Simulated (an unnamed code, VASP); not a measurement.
# MoSe2: VASP beside the unnamed code

Aim: how closely do two programs agree when they are given the same cell, functional and k mesh? The cell is taken from a series of runs on this material, whose earlier steps may have relaxed, scaled, displaced or heated it; both programs get it as it stands.

Main program and level: unnamed code; plane waves, with VASP 6.6.1 beside it; LDA.

### Step 1. The structure

Symmetry: P6_3/mmc, No. 194, hexagonal system. Conventional cell: a = 3.254 Å, b = 3.254 Å, c = 12.887 Å, α = 90.00°, β = 90.00°, γ = 120.00°. Nearest to Mo lie 6 Se at 2.50 Å. Nearest to Se lie 3 Mo at 2.50 Å. Farther neighbours and most contacts between anions are not listed.

### Step 2. VASP: zone-centre phonons, LDA

Second derivatives magnify differences that forces hide, and they need a tight electronic threshold.

Lines of VASP's logs that name or quote its potential files are left out.

INCAR reads:

```
SYSTEM = MoSe2
PREC = Accurate
ENCUT = 500
EDIFF = 1E-08
NELM = 120
ISMEAR = 0
SIGMA = 0.01
LREAL = .FALSE.
ALGO = Normal
GGA = CA
NBANDS = 32
LASPH = .TRUE.
LORBIT = 11
LWAVE = .FALSE.
LCHARG = .FALSE.
ISIF = 2
IBRION = 8
GGA_COMPAT = .FALSE.
EFERMI = MIDGAP
KPAR = 2
```

POSCAR reads:

```
MoSe2
1.0
    3.2540467957      0.0000000000      0.0000000000
   -1.6270233979      2.8180871902      0.0000000000
    0.0000000000      0.0000000000     12.8865493242
Mo Se
2 4
Direct
    0.3333333333      0.6666666667      0.2500000000
    0.6666666667      0.3333333333      0.7500000000
    0.3333333333      0.6666666667      0.6214625809
    0.6666666667      0.3333333333      0.1214625809
    0.3333333333      0.6666666667      0.8785374191
    0.6666666667      0.3333333333      0.3785374191
```

KPOINTS reads:

```
Automatic mesh
0
Gamma
9 9 2
0 0 0
```

Potentials, in the order of the species: Mo_sv and Se (LDA family, release 64).

The run is started by

```console
$ mpirun -np 2 vasp_std
```

Numbers of over 12 decimals in the logs are rounded to 6 here.

What it wrote:

```text
[banner, memory and clock lines left out]
running    2 mpi-ranks, on    1 nodes
 distrk:  each k-point on    1 cores,    2 groups
 distr:  one band on    1 cores,    1 groups

 POSCAR found type information on POSCAR MoSe
 POSCAR found :  2 types and       6 ions
 LDA part: xc-table for (Slater(with rela. corr.)+CA(PZ))
 , standard interpolation
 POSCAR, INCAR and KPOINTS ok, starting setup
 FFT: planning ... GRIDC
 FFT: planning ... GRID_SOFT
 FFT: planning ... GRID
 WAVECAR not read
 entering main loop
       N       E                     dE             d eps       ncg     rms          rms(c)
DAV:   1     0.452785173832E+03    0.45279E+03   -0.28190E+04  1720   0.148E+03
DAV:   2    -0.214485630168E+02   -0.47423E+03   -0.46166E+03  1872   0.387E+02
DAV:   3    -0.468011645089E+02   -0.25353E+02   -0.25133E+02  1968   0.779E+01
DAV:   4    -0.472809624945E+02   -0.47980E+00   -0.47816E+00  1832   0.103E+01
DAV:   5    -0.472904877004E+02   -0.95252E-02   -0.95193E-02  1968   0.127E+00    0.274E+01
DAV:   6    -0.459393501841E+02    0.13511E+01   -0.12634E+01  1744   0.206E+01    0.742E+00
DAV:   7    -0.456029727449E+02    0.33638E+00   -0.77280E+00  1704   0.142E+01    0.719E+00
DAV:   8    -0.452694109338E+02    0.33356E+00   -0.12218E+00  1888   0.631E+00    0.170E+00
DAV:   9    -0.452705727832E+02   -0.11618E-02   -0.10538E-01  1912   0.155E+00    0.826E-01
DAV:  10    -0.452661529683E+02    0.44198E-02   -0.23155E-02  1952   0.950E-01    0.942E-02
DAV:  11    -0.452662161627E+02   -0.63194E-04   -0.81310E-04  1880   0.156E-01    0.432E-02
DAV:  12    -0.452662024549E+02    0.13708E-04   -0.72728E-05  1928   0.453E-02    0.232E-02
DAV:  13    -0.452662008565E+02    0.15984E-05   -0.39955E-05  1920   0.341E-02    0.142E-02
DAV:  14    -0.452662003004E+02    0.55610E-06   -0.45197E-06  1896   0.129E-02    0.155E-03
DAV:  15    -0.452662003561E+02   -0.55684E-07   -0.34665E-07  1856   0.241E-03    0.194E-03
DAV:  16    -0.452662003279E+02    0.28142E-07   -0.17062E-07  1968   0.241E-03    0.286E-04
DAV:  17    -0.452662003285E+02   -0.58299E-09   -0.50996E-09  1136   0.457E-04
   1 F= -.45266200E+02 E0= -.45266200E+02  d E =0.000000E+00
 Linear response reoptimize wavefunctions to high precision
DAV:   1    -0.452662003286E+02   -0.10914E-09   -0.54147E-10  1096   0.119E-04
DAV:   2    -0.452662003287E+02   -0.27285E-10   -0.10966E-10  1008   0.436E-05
 Linear response DOF=           4
 Linear response progress:
  Degree of freedom:   1/  4
       N       E                     dE             d eps       ncg     rms          rms(c)
RMM:   1    -0.851249872202E+00   -0.85125E+00    0.57286E-02  5790   0.195E+01
RMM:   2    -0.673972479831E+00    0.17728E+00   -0.28262E-01  7403   0.275E+00    0.157E-01
RMM:   3    -0.679353731171E+00   -0.53813E-02   -0.22437E-02  9673   0.648E-01    0.855E-02
RMM:   4    -0.678661330796E+00    0.69240E-03   -0.56860E-04 11084   0.122E-01    0.397E-02
RMM:   5    -0.678457296208E+00    0.20403E-03   -0.23341E-05 10968   0.334E-02    0.585E-03
RMM:   6    -0.678511944358E+00   -0.54648E-04    0.31170E-05 10769   0.119E-02    0.145E-03
RMM:   7    -0.678545261649E+00   -0.33317E-04   -0.11967E-05 10938   0.516E-03    0.649E-04
RMM:   8    -0.678551801834E+00   -0.65402E-05   -0.37381E-06 11330   0.226E-03    0.257E-04
RMM:   9    -0.678553683553E+00   -0.18817E-05   -0.26827E-06 11142   0.118E-03    0.983E-05
RMM:  10    -0.678554745376E+00   -0.10618E-05   -0.30802E-06 11702   0.669E-04    0.683E-05
RMM:  11    -0.678556045084E+00   -0.12997E-05   -0.28321E-06 10767   0.441E-04    0.234E-05
RMM:  12    -0.678556735948E+00   -0.69086E-06   -0.19366E-06 11242   0.285E-04    0.102E-05
RMM:  13    -0.678556555124E+00    0.18082E-06   -0.14993E-06 10362   0.180E-04    0.803E-06
RMM:  14    -0.678556589511E+00   -0.34387E-07   -0.85313E-07 11557   0.127E-04    0.580E-06
[...]
RMM:  27    -0.678556824110E+00   -0.28402E-08   -0.35556E-07  5569   0.591E-05    0.264E-07
RMM:  28    -0.678556821293E+00    0.28176E-08   -0.31600E-07  5488   0.590E-05    0.212E-07
RMM:  29    -0.678556820008E+00    0.12850E-08   -0.30365E-07  5424   0.590E-05    0.266E-07
RMM:  30    -0.678556822705E+00   -0.26966E-08   -0.32812E-07  5316   0.589E-05    0.209E-07
RMM:  31    -0.678556822928E+00   -0.22297E-09   -0.33266E-07  5215   0.590E-05    0.259E-07
RMM:  32    -0.678556818725E+00    0.42028E-08   -0.29428E-07  5144   0.590E-05    0.217E-07
RMM:  33    -0.678556823145E+00   -0.44202E-08   -0.32888E-07  5098   0.590E-05    0.256E-07
RMM:  34    -0.678556820583E+00    0.25616E-08   -0.30576E-07  5064   0.589E-05    0.217E-07
 first order change of Fermi-energy  -0.14785E-03
 force on displaced ion       1 direction 1 : -18.488   0.001  -0.000
 Linear response progress:
  Degree of freedom:   2/  4
       N       E                     dE             d eps       ncg     rms          rms(c)
RMM:   1    -0.101836070998E+01   -0.10184E+01    0.45329E-01  1748   0.199E+01
RMM:   2    -0.841266679646E+00    0.17709E+00   -0.29567E-01  2184   0.259E+00    0.156E-01
RMM:   3    -0.846581333023E+00   -0.53147E-02   -0.24191E-02  2566   0.604E-01    0.822E-02
RMM:   4    -0.845656904691E+00    0.92443E-03   -0.10771E-03  2869   0.115E-01    0.399E-02
RMM:   5    -0.845399039147E+00    0.25787E-03   -0.22846E-04  3032   0.312E-02    0.180E-02
RMM:   6    -0.845316499003E+00    0.82540E-04   -0.12416E-04  2883   0.113E-02    0.312E-03
RMM:   7    -0.845327858922E+00   -0.11360E-04    0.12324E-05  2907   0.421E-03    0.118E-03
RMM:   8    -0.845341388009E+00   -0.13529E-04   -0.22389E-05  2982   0.202E-03    0.565E-04
RMM:   9    -0.845341137300E+00    0.25071E-06   -0.62961E-06  2946   0.859E-04    0.316E-04
RMM:  10    -0.845339531047E+00    0.16063E-05   -0.67166E-06  2899   0.515E-04    0.647E-05
RMM:  11    -0.845339311806E+00    0.21924E-06   -0.11477E-06  3119   0.251E-04    0.364E-05
RMM:  12    -0.845339374660E+00   -0.62854E-07   -0.18212E-06  3098   0.178E-04    0.129E-05
RMM:  13    -0.845339245290E+00    0.12937E-06   -0.59258E-07  3089   0.137E-04    0.551E-06
RMM:  14    -0.845339239487E+00    0.58036E-08   -0.75178E-07  3204   0.118E-04    0.400E-06
[...]
RMM:  18    -0.845339253572E+00   -0.74467E-08   -0.13440E-07  2382   0.101E-04    0.615E-07
RMM:  19    -0.845339256879E+00   -0.33068E-08   -0.10035E-07  2052   0.994E-05    0.617E-07
RMM:  20    -0.845339258633E+00   -0.17538E-08   -0.15733E-07  1922   0.991E-05    0.513E-07
RMM:  21    -0.845339260489E+00   -0.18556E-08   -0.11839E-07  1955   0.986E-05    0.657E-07
RMM:  22    -0.845339262265E+00   -0.17760E-08   -0.15380E-07  2035   0.987E-05    0.527E-07
RMM:  23    -0.845339261660E+00    0.60449E-09   -0.11006E-07  1841   0.984E-05    0.639E-07
RMM:  24    -0.845339261606E+00    0.54278E-10   -0.13331E-07  1797   0.985E-05    0.475E-07
RMM:  25    -0.845339261073E+00    0.53329E-09   -0.11545E-07  1726   0.983E-05    0.562E-07
 first order change of Fermi-energy  -0.11215E-05
 force on displaced ion       1 direction 3 :   0.000   0.000 -27.930
 Linear response progress:
  Degree of freedom:   3/  4
       N       E                     dE             d eps       ncg     rms          rms(c)
RMM:   1    -0.768735792973E-01   -0.76874E-01   -0.16422E-02 12371   0.106E+00
RMM:   2    -0.700348306505E-01    0.68387E-02   -0.75903E-03  8319   0.306E-01    0.898E-02
RMM:   3    -0.701809036156E-01   -0.14607E-03   -0.84076E-04  9503   0.669E-02    0.535E-02
RMM:   4    -0.703477687888E-01   -0.16687E-03   -0.85526E-05  9243   0.377E-02    0.619E-03
RMM:   5    -0.703327907677E-01    0.14978E-04   -0.11783E-05  9703   0.863E-03    0.380E-03
RMM:   6    -0.703177323207E-01    0.15058E-04   -0.17358E-06  9303   0.406E-03    0.526E-04
RMM:   7    -0.703193421595E-01   -0.16098E-05   -0.32790E-07  9698   0.102E-03    0.272E-04
RMM:   8    -0.703200381460E-01   -0.69599E-06   -0.24973E-07  9826   0.301E-04    0.164E-04
RMM:   9    -0.703206744371E-01   -0.63629E-06    0.61065E-08  9625   0.178E-04    0.503E-05
RMM:  10    -0.703208062384E-01   -0.13180E-06   -0.67575E-08 10382   0.908E-05    0.203E-05
RMM:  11    -0.703208575497E-01   -0.51311E-07   -0.80406E-08 10360   0.661E-05    0.441E-06
RMM:  12    -0.703208723541E-01   -0.14804E-07   -0.10256E-07 10083   0.561E-05    0.158E-06
RMM:  13    -0.703208736239E-01   -0.12698E-08   -0.10636E-07  8257   0.532E-05    0.796E-07
RMM:  14    -0.703208755743E-01   -0.19504E-08   -0.11559E-07  6598   0.526E-05    0.178E-07
RMM:  15    -0.703208758793E-01   -0.30502E-09   -0.11187E-07  5336   0.523E-05    0.141E-07
RMM:  16    -0.703208762890E-01   -0.40970E-09   -0.96312E-08  5304   0.523E-05    0.810E-08
 first order change of Fermi-energy   0.29133E-04
 force on displaced ion       3 direction 1 :  -8.838   0.000  -0.000
 Linear response progress:
  Degree of freedom:   4/  4
       N       E                     dE             d eps       ncg     rms          rms(c)
RMM:   1    -0.134061320576E+00   -0.13406E+00   -0.66080E-03  3764   0.119E+00
RMM:   2    -0.122725690527E+00    0.11336E-01   -0.82122E-03  2436   0.327E-01    0.260E-01
RMM:   3    -0.122669111645E+00    0.56579E-04   -0.14949E-03  2545   0.107E-01    0.195E-01
RMM:   4    -0.122696748079E+00   -0.27636E-04   -0.34493E-04  2413   0.642E-02    0.380E-02
RMM:   5    -0.122690516701E+00    0.62314E-05   -0.89854E-05  2319   0.426E-02    0.118E-02
RMM:   6    -0.122691910301E+00   -0.13936E-05   -0.15192E-05  2639   0.118E-02    0.558E-03
RMM:   7    -0.122690731891E+00    0.11784E-05   -0.21782E-06  2587   0.598E-03    0.234E-03
RMM:   8    -0.122692099703E+00   -0.13678E-05   -0.11852E-06  2508   0.266E-03    0.685E-04
RMM:   9    -0.122692603454E+00   -0.50375E-06    0.14044E-06  2734   0.933E-04    0.346E-04
RMM:  10    -0.122693109611E+00   -0.50616E-06   -0.35960E-07  2823   0.369E-04    0.165E-04
RMM:  11    -0.122693443020E+00   -0.33341E-06    0.20458E-07  2621   0.200E-04    0.432E-05
RMM:  12    -0.122693507920E+00   -0.64900E-07   -0.13954E-07  2810   0.837E-05    0.106E-05
RMM:  13    -0.122693498484E+00    0.94362E-08    0.65069E-09  2800   0.544E-05    0.416E-06
 first order change of Fermi-energy   0.59724E+00
 force on displaced ion       3 direction 3 :   0.000  -0.000 -15.791
 Linear response finished
```

(Continued in part 2 of 2.)

[Lines on the potential files, build, host, timing and source positions are cut from VASP's logs without a mark.]

[Logs are printed without paths, hosts, clocks, repeated set-up lines and the standing remarks that a program may print on its own settings, such as how far it seeks lower states.]

[Hosts, paths, dates, database ids (printed as entryN), source tags and the programs' standing remarks are cut or masked in the printed files.]

[VASP runs that did not converge can be left out without a line of their own.]
